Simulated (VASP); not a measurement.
# YSe (I4/mmm) in VASP: notebook, part 2 of 2

VASP 6.6.1. Earlier steps stand in the parts before.

### Step 4. Single point, PBEsol

The input, INCAR:

```
SYSTEM = YSe
PREC = Accurate
ENCUT = 520
EDIFF = 1E-6
ISMEAR = 0
SIGMA = 0.15
LREAL = .FALSE.
LASPH = .TRUE.
NELM = 80
ALGO = Normal
ISIF = 2
LWAVE = .FALSE.
LCHARG = .FALSE.
GGA = PS
NBANDS = 16
```

The input, KPOINTS:

```
Automatic mesh
0
G
  16 16 16
  0 0 0
```

The input, POSCAR:

```
YSe
1.0
    0.0000000000      3.0350431769      2.5797867004
    3.0350431769      0.0000000000      2.5797867004
    3.0350431769      3.0350431769      0.0000000000
Y Se
1 1
Direct
    0.0000000000      0.0000000000      0.0000000000
    0.5000000000      0.5000000000      0.5000000000
```

Potentials or basis: VASP PAW PBE potentials, release 64 (Y_sv, Se).

The run is started by

```bash
> cat potpaw_PBE.64/Y_sv/POTCAR potpaw_PBE.64/Se/POTCAR > POTCAR
> mpirun -np 1 vasp_std > vasp.out
```

OUTCAR:

```text
SYSTEM = YSe
   PREC = Accurate
   ENCUT = 520
   EDIFF = 1E-6
   ISMEAR = 0
   LREAL = .FALSE.
   LASPH = .TRUE.
   NELM = 80
   ISIF = 2
   GGA = PS

 ion  position               nearest neighbor table
   1  0.000  0.000  0.000-   2 2.58   2 2.58   2 3.04   2 3.04   2 3.04   2 3.04
   2  0.500  0.500  0.500-   1 2.58   1 2.58   1 3.04   1 3.04   1 3.04   1 3.04

  LATTYP: Found a body centered tetragonal cell.
 ALAT       =     4.2921992232
 C/A-ratio  =     1.2020815280

  Lattice vectors:

 A1 = (   0.0000000000,  -3.0350431769,  -2.5797867004)
 A2 = (   0.0000000000,   3.0350431769,  -2.5797867004)
 A3 = (   3.0350431769,   0.0000000000,   2.5797867004)

Analysis of symmetry for initial positions (statically):
=====================================================================
 Subroutine PRICEL returns:
 Original cell was already a primitive cell.

 Routine SETGRP: Setting up the symmetry group for a
 body centered tetragonal supercell.

 Subroutine GETGRP returns: Found 16 space group operations
 (whereof 16 operations were pure point group operations)
 out of a pool of 16 trial point group operations.

The static configuration has the point symmetry D_4h.

Analysis of symmetry for dynamics (positions and initial velocities):
=====================================================================
 Subroutine PRICEL returns:
 Original cell was already a primitive cell.

 Routine SETGRP: Setting up the symmetry group for a
 body centered tetragonal supercell.

 Subroutine GETGRP returns: Found 16 space group operations
 (whereof 16 operations were pure point group operations)
 out of a pool of 16 trial point group operations.

The dynamic configuration has the point symmetry D_4h.

 Subroutine INISYM returns: Found 16 space group operations
 (whereof 16 operations are pure point group operations),
 and found     1 'primitive' translations

----------------------------------------------------------------------------------------
[... 113 lines left out ...]
     AMIX_MAG =   1.60;   BMIX_MAG =  1.00
  volume/ion in A,a.u.               =      23.76       160.37
  Fermi-wavevector in a.u.,A,eV,Ry     =   1.162099  2.196050 18.374329  1.350475
  Thomas-Fermi vector in A             =   2.298664
   LORBIT       =      0    0 simple, 1 ext, 2 COOP (PROOUT), +10 PAW based schemes
   GGA     = PS    functional components
   LHFCALC =     F    Hartree Fock is set to
   AEXX    =    0.0000 exact exchange contribution
   IVDW    =     0    specifies the selected vdW correction
   LEPSILON=     F    determine dielectric tensor
   LRPA    =     F    only Hartree local field effects (RPA)
 non-spin polarized calculation
 Gauss-broadening in eV      SIGMA  =   0.15
  energy-cutoff  :      520.00
  volume of cell :       47.53
 maximum number of plane-waves:      1298
 NGX is ok and might be reduce to    30
   NGX = 15   NGY = 15   NGZ = 15

 number of electron      17.0000001 magnetization

 Free energy of the ion-electron system (eV)
  ---------------------------------------------------
  ext. energy  EPLUGINS =         0.00000000
  ---------------------------------------------------
  free energy    TOTEN  =       -13.82379653 eV

  energy without entropy =      -13.81232381  energy(sigma->0) =      -13.81806017

 E-fermi :   5.7688     XC(G=0): -10.2761

 val. band max:        5.7684120660   @ k =   0.3750   0.1250   0.0000
 cond. band min:       5.7892958496   @ k =   0.1875   0.1875   0.0000
 fundamental gap:      0.0208837835
 Fermi energy:         5.7688126468

 k-point     1 :       0.0000    0.0000    0.0000
  band No.  band energies     occupation
      1     -37.6600      2.00000
      2     -17.7712      2.00000
      3     -17.6497      2.00000
      4     -17.6497      2.00000
      5      -9.3899      2.00000
      6       2.6986      2.00000
[... 433 lines left out ...]
      3     -17.6671      2.00000
      4     -17.6528      2.00000
      5      -9.3248      2.00000
      6       2.0572      2.00000
[... 8 lines left out ...]
     15      12.4668      0.00000
     16      15.2272      0.00000

 [... further k-points ...]

------------------------ aborting loop because EDIFF is reached ----------------------------------------

  FORCE on cell =-STRESS in cart. coord.  units (eV):
  Direction    XX          YY          ZZ          XY          YZ          ZX
  --------------------------------------------------------------------------------------
  -------------------------------------------------------------------------------------
  Total       -2.5116549     -2.5116549      8.9523881      0.0000000     -0.0000000      0.0000000
  in kB      -84.6695039    -84.6695039    301.7907618      0.0000000     -0.0000000      0.0000000
  external PRESSURE =      44.1505847 kB  Pullay stress =       0.0000000 kB

 VOLUME and BASIS-vectors are now :
 -----------------------------------------------------------------------------
  energy-cutoff  :      520.00
  volume of cell :       47.53
      direct lattice vectors                 reciprocal lattice vectors
     0.000000000  3.035043177  2.579786700    -0.164742302  0.164742302  0.193814473
     3.035043177  0.000000000  2.579786700     0.164742302 -0.164742302  0.193814473
     3.035043177  3.035043177  0.000000000     0.164742302  0.164742302 -0.193814473

 POSITION                                       TOTAL-FORCE (eV/Angst)
 -----------------------------------------------------------------------------------
      0.00000      0.00000      0.00000         0.000000      0.000000      0.000000
      3.03504      3.03504      2.57979        -0.000000      0.000000     -0.000000
 -----------------------------------------------------------------------------------
    total drift:                               -0.000000      0.000000      0.000000

  FREE ENERGIE OF THE ION-ELECTRON SYSTEM (eV)
  ---------------------------------------------------
  free  energy   TOTEN  =       -13.8237965336 eV

  energy  without entropy=      -13.8123238062  energy(sigma->0) =      -13.81806017
```

OSZICAR:

```text
N       E                     dE             d eps       ncg     rms          rms(c)
DAV:   1     0.607179919556E+02    0.60718E+02   -0.79000E+03 11168   0.967E+02
DAV:   2    -0.111540402414E+02   -0.71872E+02   -0.67797E+02 15304   0.202E+02
DAV:   3    -0.144115026797E+02   -0.32575E+01   -0.32354E+01 14600   0.338E+01
DAV:   4    -0.144982166407E+02   -0.86714E-01   -0.86685E-01 14200   0.543E+00
DAV:   5    -0.145002104042E+02   -0.19938E-02   -0.19937E-02 14552   0.671E-01    0.293E+01
DAV:   6    -0.139015673315E+02    0.59864E+00   -0.71921E-01 12264   0.531E+00    0.202E+01
DAV:   7    -0.138458876944E+02    0.55680E-01   -0.51297E-01 15240   0.446E+00    0.398E+00
DAV:   8    -0.138245011960E+02    0.21386E-01   -0.12030E-01 12544   0.220E+00    0.287E-01
DAV:   9    -0.138238168856E+02    0.68431E-03   -0.66325E-03 12184   0.561E-01    0.185E-01
DAV:  10    -0.138237932088E+02    0.23677E-04   -0.24480E-04 15072   0.125E-01    0.134E-01
DAV:  11    -0.138237994206E+02   -0.62118E-05   -0.48868E-05 12792   0.509E-02    0.436E-02
DAV:  12    -0.138237967416E+02    0.26790E-05   -0.65909E-06 13208   0.193E-02    0.904E-03
DAV:  13    -0.138237965336E+02    0.20802E-06   -0.44051E-07  6696   0.498E-03
   1 F= -.13823797E+02 E0= -.13818060E+02  d E =-.114727E-01
```

stdout:

```text
POSCAR found type information on POSCAR Y Se
 POSCAR found :  2 types and       2 ions
 scaLAPACK will be used
 -----------------------------------------------------------------------------
|                                                                             |
|                                                                             |
|     You enforced a specific xc type in the INCAR file but a different       |
|     I HOPE YOU KNOW WHAT YOU ARE DOING!                                     |
|                                                                             |
 -----------------------------------------------------------------------------

 LDA part: xc-table for (Slater+PW92), standard interpolation
 POSCAR, INCAR and KPOINTS ok, starting setup
 FFT: planning ... GRIDC
 FFT: planning ... GRID_SOFT
 FFT: planning ... GRID
 WAVECAR not read
 entering main loop
```

Wall time 6.5 min (1 thread of Intel Xeon 8259CL, shared host); peak memory 0.44 GiB.

What came out:

```yaml
Free_energy: -13.8238 eV
Pressure: 4.4 GPa
Band_gap_on_the_k_mesh: zero (an odd number of electrons rules out a gap without spin polarisation)
```

Caveat: the stress differs along the axes, from -8 to 30 GPa; the PAW data sets were made with another functional, which shifts forces and pressure a little; an odd number of electrons without spin polarisation forces a metal; a magnetic or distorted state may lie lower.

### Step 5. Single point, PBEsol

The input, INCAR:

```
PREC = Accurate
ENCUT = 520
EDIFF = 1E-6
ISMEAR = 0
SIGMA = 0.15
LREAL = F
LASPH = T
NELM = 80
ALGO = Normal
ISIF = 2
LWAVE = F
LCHARG = F
GGA = PS
NBANDS = 16
```

The input, KPOINTS:

```
regular mesh
0
Gamma
  16 16 16
```

The input, POSCAR:

```
YSe
1.0
    0.0000000000      2.7054785830      3.2465742996
    2.7054785830      0.0000000000      3.2465742996
    2.7054785830      2.7054785830      0.0000000000
Y Se
1 1
Direct
    0.0000000000      0.0000000000      0.0000000000
    0.5000000000      0.5000000000      0.5000000000
```

Potentials or basis: VASP PAW PBE potentials, release 64 (Y_sv, Se).

The run is started by

```bash
> cat potpaw_PBE.64/Y_sv/POTCAR potpaw_PBE.64/Se/POTCAR > POTCAR
> mpirun -np 1 vasp_std > vasp.out
```

OUTCAR:

```text
PREC = Accurate
   ENCUT = 520
   EDIFF = 1E-6
   ISMEAR = 0
   LREAL = F
   LASPH = T
   NELM = 80
   ISIF = 2
   GGA = PS

 ion  position               nearest neighbor table
   1  0.000  0.000  0.000-   2 2.71   2 2.71   2 2.71   2 2.71   2 3.25   2 3.25
   2  0.500  0.500  0.500-   1 2.71   1 2.71   1 2.71   1 2.71   1 3.25   1 3.25

  LATTYP: Found a body centered tetragonal cell.
 ALAT       =     3.8261245048
 C/A-ratio  =     1.6970562748

  Lattice vectors:

 A1 = (  -2.7054785830,   0.0000000000,   3.2465742996)
 A2 = (   2.7054785830,   0.0000000000,   3.2465742996)
 A3 = (   0.0000000000,   2.7054785830,  -3.2465742996)

Analysis of symmetry for initial positions (statically):
=====================================================================
 Subroutine PRICEL returns:
 Original cell was already a primitive cell.

 Routine SETGRP: Setting up the symmetry group for a
 body centered tetragonal supercell.

 Subroutine GETGRP returns: Found 16 space group operations
 (whereof 16 operations were pure point group operations)
 out of a pool of 16 trial point group operations.

The static configuration has the point symmetry D_4h.

Analysis of symmetry for dynamics (positions and initial velocities):
=====================================================================
 Subroutine PRICEL returns:
 Original cell was already a primitive cell.

 Routine SETGRP: Setting up the symmetry group for a
 body centered tetragonal supercell.

 Subroutine GETGRP returns: Found 16 space group operations
 (whereof 16 operations were pure point group operations)
 out of a pool of 16 trial point group operations.

The dynamic configuration has the point symmetry D_4h.

 Subroutine INISYM returns: Found 16 space group operations
 (whereof 16 operations are pure point group operations),
[... 110 lines left out ...]
   EFERMI =   0.00;   METHOD = LEGACY
   ISMEAR =     0;   SIGMA  =   0.15  broadening in eV -4-tet -1-fermi 0-gaus
   EFERMI_NEDOS =   21; number of points for ismear=-14 and -15
   IALGO  =     38    algorithm
   IMIX   =      4    mixing-type and parameters
     AMIX     =   0.40;   BMIX     =  1.00
     AMIX_MAG =   1.60;   BMIX_MAG =  1.00
  volume/ion in A,a.u.               =      23.76       160.37
  Fermi-wavevector in a.u.,A,eV,Ry     =   1.162099  2.196050 18.374329  1.350475
  Thomas-Fermi vector in A             =   2.298664
   LORBIT       =      0    0 simple, 1 ext, 2 COOP (PROOUT), +10 PAW based schemes
   GGA     = PS    functional components
   LHFCALC =     F    Hartree Fock is set to
   AEXX    =    0.0000 exact exchange contribution
   IVDW    =     0    specifies the selected vdW correction
   LEPSILON=     F    determine dielectric tensor
   LRPA    =     F    only Hartree local field effects (RPA)
 non-spin polarized calculation
 Gauss-broadening in eV      SIGMA  =   0.15
  energy-cutoff  :      520.00
  volume of cell :       47.53
 maximum number of plane-waves:      1304
   NGX = 15   NGY = 15   NGZ = 15

 number of electron      16.9999999 magnetization

 Free energy of the ion-electron system (eV)
  ---------------------------------------------------
  ext. energy  EPLUGINS =         0.00000000
  ---------------------------------------------------
  free energy    TOTEN  =       -13.94192565 eV

  energy without entropy =      -13.92883929  energy(sigma->0) =      -13.93538247

 E-fermi :   5.7226     XC(G=0): -10.2659

 val. band max:        5.7224878562   @ k =  -0.1875   0.0625   0.1875
 cond. band min:       5.7326659985   @ k =  -0.3125   0.1250   0.3750
 fundamental gap:      0.0101781423
 Fermi energy:         5.7226448569

 k-point     1 :       0.0000    0.0000    0.0000
  band No.  band energies     occupation
      1     -37.6581      2.00000
      2     -17.6818      2.00000
      3     -17.6803      2.00000
      4     -17.6803      2.00000
      5      -9.4159      2.00000
      6       2.5911      2.00000
[... 433 lines left out ...]
      3     -17.6844      2.00000
      4     -17.6750      2.00000
      5      -9.2731      2.00000
      6       2.0922      2.00000
[... 8 lines left out ...]
     15      12.6040      0.00000
     16      15.3049      0.00000

 [... further k-points ...]

------------------------ aborting loop because EDIFF is reached ----------------------------------------

  FORCE on cell =-STRESS in cart. coord.  units (eV):
  Direction    XX          YY          ZZ          XY          YZ          ZX
  --------------------------------------------------------------------------------------
  -------------------------------------------------------------------------------------
  Total        3.4580072      3.4580072     -3.0684182      0.0000000      0.0000000     -0.0000000
  in kB      116.5716469    116.5716469   -103.4383529      0.0000000      0.0000000     -0.0000000
  external PRESSURE =      43.2349803 kB  Pullay stress =       0.0000000 kB

 VOLUME and BASIS-vectors are now :
 -----------------------------------------------------------------------------
  energy-cutoff  :      520.00
  volume of cell :       47.53
      direct lattice vectors                 reciprocal lattice vectors
     0.000000000  2.705478583  3.246574300    -0.184810186  0.184810186  0.154008488
     2.705478583  0.000000000  3.246574300     0.184810186 -0.184810186  0.154008488
     2.705478583  2.705478583  0.000000000     0.184810186  0.184810186 -0.154008488

 POSITION                                       TOTAL-FORCE (eV/Angst)
 -----------------------------------------------------------------------------------
      0.00000      0.00000      0.00000        -0.000000      0.000000      0.000000
      2.70548      2.70548      3.24657         0.000000     -0.000000      0.000000
 -----------------------------------------------------------------------------------
    total drift:                                0.000000     -0.000000     -0.000000

  FREE ENERGIE OF THE ION-ELECTRON SYSTEM (eV)
  ---------------------------------------------------
  free  energy   TOTEN  =       -13.9419256456 eV

  energy  without entropy=      -13.9288392934  energy(sigma->0) =      -13.93538247
```

OSZICAR:

```text
N       E                     dE             d eps       ncg     rms          rms(c)
DAV:   1     0.601843349344E+02    0.60184E+02   -0.79365E+03 11168   0.969E+02
DAV:   2    -0.112980984277E+02   -0.71482E+02   -0.67345E+02 15104   0.200E+02
DAV:   3    -0.145318455306E+02   -0.32337E+01   -0.32129E+01 14704   0.337E+01
DAV:   4    -0.146235482059E+02   -0.91703E-01   -0.91670E-01 14248   0.549E+00
DAV:   5    -0.146254857780E+02   -0.19376E-02   -0.19375E-02 14864   0.651E-01    0.285E+01
DAV:   6    -0.140199303110E+02    0.60556E+00   -0.73231E-01 12680   0.533E+00    0.198E+01
DAV:   7    -0.139636972511E+02    0.56233E-01   -0.51145E-01 15824   0.442E+00    0.417E+00
DAV:   8    -0.139426408002E+02    0.21056E-01   -0.11462E-01 12384   0.217E+00    0.287E-01
DAV:   9    -0.139419358262E+02    0.70497E-03   -0.68216E-03 12296   0.564E-01    0.166E-01
DAV:  10    -0.139419215075E+02    0.14319E-04   -0.23519E-04 15032   0.120E-01    0.128E-01
DAV:  11    -0.139419286859E+02   -0.71784E-05   -0.49403E-05 13304   0.519E-02    0.525E-02
DAV:  12    -0.139419258963E+02    0.27897E-05   -0.64026E-06 12992   0.192E-02    0.112E-02
DAV:  13    -0.139419256456E+02    0.25060E-06   -0.49438E-07  7072   0.538E-03
   1 F= -.13941926E+02 E0= -.13935382E+02  d E =-.130864E-01
```

It took 5.4 min on 1 thread of Intel Xeon 8259CL, shared host; peak memory 0.44 GiB.

What came out:

| Item | Value |
| --- | --- |
| Free energy | -13.9419 eV |
| Pressure | 4.3 GPa |
| Band gap on the k mesh | zero (an odd number of electrons rules out a gap without spin polarisation) |

Stress tensor (GPa, compression positive):
```
 11.66   0.00   0.00
  0.00  11.66   0.00
  0.00   0.00 -10.34
```

Caveat: the stress differs along the axes, from -10 to 12 GPa; the PAW data sets were made with another functional, which shifts forces and pressure a little; an odd number of electrons without spin polarisation forces a metal; a magnetic or distorted state may lie lower.

### Step 6. Summary

```tsv
cell	gap on the mesh (eV)	pressure (GPa)
a = 3.952, b = 3.952, c = 4.564 Å, angles 54.7, 54.7, 70.5°, 2 atoms	none	32.5
a = 4.436, b = 4.436, c = 3.622 Å, angles 65.9, 65.9, 48.2°, 2 atoms	none	19.1
a = 3.983, b = 3.983, c = 4.292 Å, angles 57.4, 57.4, 65.2°, 2 atoms	none	4.4
a = 4.226, b = 4.226, c = 3.826 Å, angles 63.1, 63.1, 53.8°, 2 atoms	none	4.3
```

Alike in all rows: task single point; level PBEsol; potentials or basis VASP PAW PBE potentials, release 64 (Y_sv, Se); no spin polarisation; k mesh 16 × 16 × 16; cutoff (eV) 520; smearing gaussian 0.15 eV.

Caveats: the PAW data sets were made with another functional, which shifts forces and pressure a little; an odd number of electrons without spin polarisation forces a metal; a magnetic or distorted state may lie lower; the stress differs along the axes, from -10 to 117 GPa (at least some runs); the stress differs along the axes, from -9 to 33 GPa (at least some runs); the stress differs along the axes, from -8 to 30 GPa (at least some runs); the stress differs along the axes, from -10 to 12 GPa (at least some runs).

Total energies depend on the potentials used, so only differences within one code and one set of settings carry meaning.

The gap in the log of VASP goes by the Fermi energy; the results here count the filled bands.